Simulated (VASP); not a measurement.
# Ca3BiP (Pm-3m) in VASP: relaxation of cell and atoms with r2SCAN

Aim: the relaxation of cell and atoms of Ca3BiP with r2SCAN.

All numbers are computed with VASP 6.6.1; they aren't measurements. Logs are shortened: lines on timing, memory, paths and dates and some standing lists are left out, and cuts for length are marked.

### 1 Starting point

It takes space group Pm-3m (No. 221, cubic). The conventional cell has a = 5.417 Å, b = 5.417 Å, c = 5.417 Å, α = 90.00°, β = 90.00°, γ = 90.00°. Around Ca (site symmetry 4/mmm) lie 2 P at 2.71 Å. Around Bi (site symmetry m-3m) lie 12 Ca at 3.83 Å. Around P (site symmetry m-3m) lie 6 Ca at 2.71 Å.

The cell comes from a database or a generator and needn't be the stable form of this composition.

### 2 Relaxation of cell and atoms, r2SCAN

File POSCAR:

```
Ca3BiP
1.0
    5.4174662400      0.0000000000      0.0000000000
    0.0000000000      5.4174662400      0.0000000000
    0.0000000000      0.0000000000      5.4174662400
Ca Bi P
3 1 1
Direct
    0.0000000000      0.5000000000      0.5000000000
    0.5000000000      0.0000000000      0.5000000000
    0.5000000000      0.5000000000      0.0000000000
    0.0000000000      0.0000000000      0.0000000000
    0.5000000000      0.5000000000      0.5000000000
```

File INCAR.step1:

```
  ALGO = Normal
  EDIFF = 1E-4
  ENCUT = 600
  GGA = PE
  ISMEAR = 0
  LASPH = T
  LCHARG = F
  LREAL = F
  LWAVE = T
  NELM = 100
  PREC = Accurate
  SIGMA = 0.02
```

File INCAR.step2:

```
  ALGO = Normal
  EDIFF = 1E-6
  EDIFFG = -0.005
  ENCUT = 600
  IBRION = 2
  ISIF = 3
  ISMEAR = 0
  ISTART = 1
  LASPH = T
  LCHARG = F
  LMIXTAU = T
  LREAL = F
  LWAVE = F
  METAGGA = R2SCAN
  NELM = 100
  NSW = 100
  PREC = Accurate
  SIGMA = 0.02
```

File KPOINTS:

```
k-points
0
Gamma
  6 6 6
```

Potentials or basis: VASP PAW PBE potentials, release 64 (Ca_sv, Bi_d, P).

The run is started by

```
cat potpaw_PBE.64/Ca_sv/POTCAR potpaw_PBE.64/Bi_d/POTCAR potpaw_PBE.64/P/POTCAR > POTCAR
cp INCAR.step1 INCAR
mpirun -np 1 vasp_std > vasp.out
cp INCAR.step2 INCAR
mpirun -np 1 vasp_std > vasp.out
```

OUTCAR:

```text
EDIFF = 1E-6
   EDIFFG = -0.005
   ENCUT = 600
   IBRION = 2
   ISIF = 3
   ISMEAR = 0
   ISTART = 1
   LASPH = T
   LREAL = F
   METAGGA = R2SCAN
   NELM = 100
   NSW = 100
   PREC = Accurate

 ion  position               nearest neighbor table
   1  0.000  0.500  0.500-   5 2.71   5 2.71
   2  0.500  0.000  0.500-   5 2.71   5 2.71
   3  0.500  0.500  0.000-   5 2.71   5 2.71
   4  0.000  0.000  0.000-
   5  0.500  0.500  0.500-   1 2.71   2 2.71   3 2.71   3 2.71   2 2.71   1 2.71

  LATTYP: Found a simple cubic cell.
 ALAT       =     5.4174662400

  Lattice vectors:

 A1 = (   5.4174662400,   0.0000000000,   0.0000000000)
 A2 = (   0.0000000000,   5.4174662400,   0.0000000000)
 A3 = (   0.0000000000,   0.0000000000,   5.4174662400)

Analysis of symmetry for initial positions (statically):
=====================================================================
 Subroutine PRICEL returns:
 Original cell was already a primitive cell.

 Routine SETGRP: Setting up the symmetry group for a
 simple cubic supercell.

 Subroutine GETGRP returns: Found 48 space group operations
[... 9 lines left out ...]

 Routine SETGRP: Setting up the symmetry group for a
 simple cubic supercell.

 Subroutine GETGRP returns: Found 48 space group operations
[... 11 lines left out ...]
                                     Primitive cell

  volume of cell :     158.9969

  direct lattice vectors                    reciprocal lattice vectors
     5.417466240  0.000000000  0.000000000     0.184588137  0.000000000  0.000000000
     0.000000000  5.417466240  0.000000000     0.000000000  0.184588137  0.000000000
     0.000000000  0.000000000  5.417466240     0.000000000  0.000000000  0.184588137

  length of vectors
     5.417466240  5.417466240  5.417466240     0.184588137  0.184588137  0.184588137

  position of ions in fractional coordinates (direct lattice)
     0.000000000  0.500000000  0.500000000
     0.500000000  0.000000000  0.500000000
     0.500000000  0.500000000  0.000000000
     0.000000000  0.000000000  0.000000000
     0.500000000  0.500000000  0.500000000
[... 134 lines left out ...]
  Total       -0.0608216     -0.0608216     -0.0608216      0.0000000      0.0000000     -0.0000000
  in kB       -0.6128860     -0.6128860     -0.6128860      0.0000000      0.0000000     -0.0000000
  external PRESSURE =      -0.6128860 kB  Pullay stress =       0.0000000 kB

 VOLUME and BASIS-vectors are now :
 -----------------------------------------------------------------------------
  energy-cutoff  :      600.00
  volume of cell :      159.00
      direct lattice vectors                 reciprocal lattice vectors
     5.417466240  0.000000000  0.000000000     0.184588137  0.000000000  0.000000000
     0.000000000  5.417466240  0.000000000     0.000000000  0.184588137  0.000000000
     0.000000000  0.000000000  5.417466240     0.000000000  0.000000000  0.184588137

 POSITION                                       TOTAL-FORCE (eV/Angst)
 -----------------------------------------------------------------------------------
      0.00000      2.70873      2.70873         0.000000      0.000000      0.000000
      2.70873      0.00000      2.70873         0.000000      0.000000      0.000000
      2.70873      2.70873      0.00000         0.000000      0.000000      0.000000
      0.00000      0.00000      0.00000         0.000000      0.000000      0.000000
      2.70873      2.70873      2.70873         0.000000      0.000000      0.000000
 -----------------------------------------------------------------------------------
    total drift:                                0.000000      0.000000     -0.000000

  FREE ENERGIE OF THE ION-ELECTRON SYSTEM (eV)
  ---------------------------------------------------
  free  energy   TOTEN  =       -94.2621912240 eV

  energy  without entropy=      -94.2621912240  energy(sigma->0) =      -94.26219122

--------------------------------------- Ionic step        2  -------------------------------------------

 number of electron      50.0000002 magnetization

 Free energy of the ion-electron system (eV)
  ---------------------------------------------------
  ext. energy  EPLUGINS =         0.00000000
  ---------------------------------------------------
  free energy    TOTEN  =       -94.26223757 eV

  energy without entropy =      -94.26223757  energy(sigma->0) =      -94.26223757

 E-fermi :   3.6835     XC(G=0):  -9.1198

 val. band max:        3.4975181949   @ k =   0.0000   0.0000   0.0000
 cond. band min:       4.1163225970   @ k =   0.0000   0.0000   0.0000
 fundamental gap:      0.6188044021
 Fermi energy:         3.6834984191

 k-point     1 :       0.0000    0.0000    0.0000
  band No.  band energies     occupation
      1     -39.4787      2.00000
      2     -39.4582      2.00000
      3     -39.4582      2.00000
      4     -19.6957      2.00000
      5     -19.6957      2.00000
      6     -19.6957      2.00000
[... 649 lines left out ...]
     29       6.3658      0.00000
     30       6.7541      0.00000

------------------------ aborting loop because EDIFF is reached ----------------------------------------

  FORCE on cell =-STRESS in cart. coord.  units (eV):
  Direction    XX          YY          ZZ          XY          YZ          ZX
  --------------------------------------------------------------------------------------
  -------------------------------------------------------------------------------------
  Total        0.0120183      0.0120183      0.0120183     -0.0000000     -0.0000000     -0.0000000
  in kB        0.1213189      0.1213189      0.1213189     -0.0000000     -0.0000000     -0.0000000
  external PRESSURE =       0.1213189 kB  Pullay stress =       0.0000000 kB

 VOLUME and BASIS-vectors are now :
 -----------------------------------------------------------------------------
  energy-cutoff  :      600.00
  volume of cell :      158.72
      direct lattice vectors                 reciprocal lattice vectors
     5.414287060 -0.000000000 -0.000000000     0.184696524 -0.000000000  0.000000000
     0.000000000  5.414287060  0.000000000     0.000000000  0.184696524  0.000000000
    -0.000000000  0.000000000  5.414287060     0.000000000 -0.000000000  0.184696524

 POSITION                                       TOTAL-FORCE (eV/Angst)
 -----------------------------------------------------------------------------------
      0.00000      2.70714      2.70714        -0.000000      0.000000      0.000000
      2.70714     -0.00000      2.70714        -0.000000      0.000000      0.000000
      2.70714      2.70714     -0.00000         0.000000      0.000000      0.000000
      0.00000      0.00000      0.00000        -0.000000      0.000000      0.000000
      2.70714      2.70714      2.70714         0.000000      0.000000      0.000000
 -----------------------------------------------------------------------------------
    total drift:                                0.000000      0.000000     -0.000000

  FREE ENERGIE OF THE ION-ELECTRON SYSTEM (eV)
  ---------------------------------------------------
  free  energy   TOTEN  =       -94.2622375734 eV

  energy  without entropy=      -94.2622375734  energy(sigma->0) =      -94.26223757

 reached required accuracy - stopping structural energy minimisation
```

OUTCAR.step1:

```text
EDIFF = 1E-4
   ENCUT = 600
   GGA = PE
   ISMEAR = 0
[... 887 lines left out ...]
      2.70873      0.00000      2.70873         0.000000      0.000000      0.000000
      2.70873      2.70873      0.00000         0.000000      0.000000      0.000000
      0.00000      0.00000      0.00000         0.000000      0.000000      0.000000
      2.70873      2.70873      2.70873         0.000000      0.000000      0.000000
 -----------------------------------------------------------------------------------
    total drift:                                0.000000      0.000000     -0.000000

  FREE ENERGIE OF THE ION-ELECTRON SYSTEM (eV)
  ---------------------------------------------------
  free  energy   TOTEN  =       -19.9529023545 eV

  energy  without entropy=      -19.9529010473  energy(sigma->0) =      -19.95290170
```

OSZICAR.step1:

```text
N       E                     dE             d eps       ncg     rms          rms(c)
DAV:   1     0.551076850895E+03    0.55108E+03   -0.26293E+04  1200   0.179E+03
DAV:   2     0.267503481477E+02   -0.52433E+03   -0.51572E+03  1242   0.501E+02
DAV:   3    -0.182569810373E+02   -0.45007E+02   -0.43593E+02  1914   0.140E+02
DAV:   4    -0.212434925934E+02   -0.29865E+01   -0.29723E+01  1784   0.299E+01
DAV:   5    -0.214475756822E+02   -0.20408E+00   -0.20400E+00  2106   0.721E+00    0.748E+00
DAV:   6    -0.200972445104E+02    0.13503E+01   -0.34166E+00  1394   0.572E+00    0.447E+00
DAV:   7    -0.199532715553E+02    0.14397E+00   -0.13178E+00  1578   0.420E+00    0.190E+00
DAV:   8    -0.199574374335E+02   -0.41659E-02   -0.27893E-01  1474   0.206E+00    0.344E-01
DAV:   9    -0.199518730010E+02    0.55644E-02   -0.47588E-02  1642   0.855E-01    0.299E-01
DAV:  10    -0.199525821121E+02   -0.70911E-03   -0.81339E-03  1586   0.306E-01    0.122E-01
DAV:  11    -0.199529021298E+02   -0.32002E-03   -0.10588E-03  1206   0.163E-01    0.434E-02
DAV:  12    -0.199529023545E+02   -0.22475E-06   -0.20846E-04  1076   0.109E-01
   1 F= -.19952902E+02 E0= -.19952902E+02  d E =-.130720E-05
```

It took 5.4 min on 1 thread of Intel Xeon 6975P-C (Granite Rapids), shared host; peak memory 0.44 GiB.

What came out:

| Item | Value |
| --- | --- |
| Free energy | -94.2622 eV |
| Relaxed volume | 31.74 Å³/atom |
| Relaxed cell | a = 5.414 Å, b = 5.414 Å, c = 5.414 Å, α = 90.00°, β = 90.00°, γ = 90.00° |
| Space group after relaxing (to 0.05 Å) | Pm-3m (No. 221) |
| Energy gained by relaxing | 0.0 meV/atom |
| Ionic steps | 2 |
| Pressure after relaxing | 0.0 GPa |
| Band gap on the k mesh | 0.62 eV, direct |

Final structure:
```
CELL_PARAMETERS angstrom
5.41429 0.00000 0.00000
0.00000 5.41429 0.00000
0.00000 0.00000 5.41429
ATOMIC_POSITIONS crystal
Ca 0.00000 0.50000 0.50000
Ca 0.50000 0.00000 0.50000
Ca 0.50000 0.50000 0.00000
Bi 0.00000 0.00000 0.00000
P 0.50000 0.50000 0.50000
```

Caveat: the PAW data sets were made with another functional, which shifts forces and pressure a little; spin-orbit coupling is left out, which as a rule narrows the gap of such compounds by several tenths of an eV. r2SCAN opens gaps a little over a GGA but as a rule still falls short of measured ones.
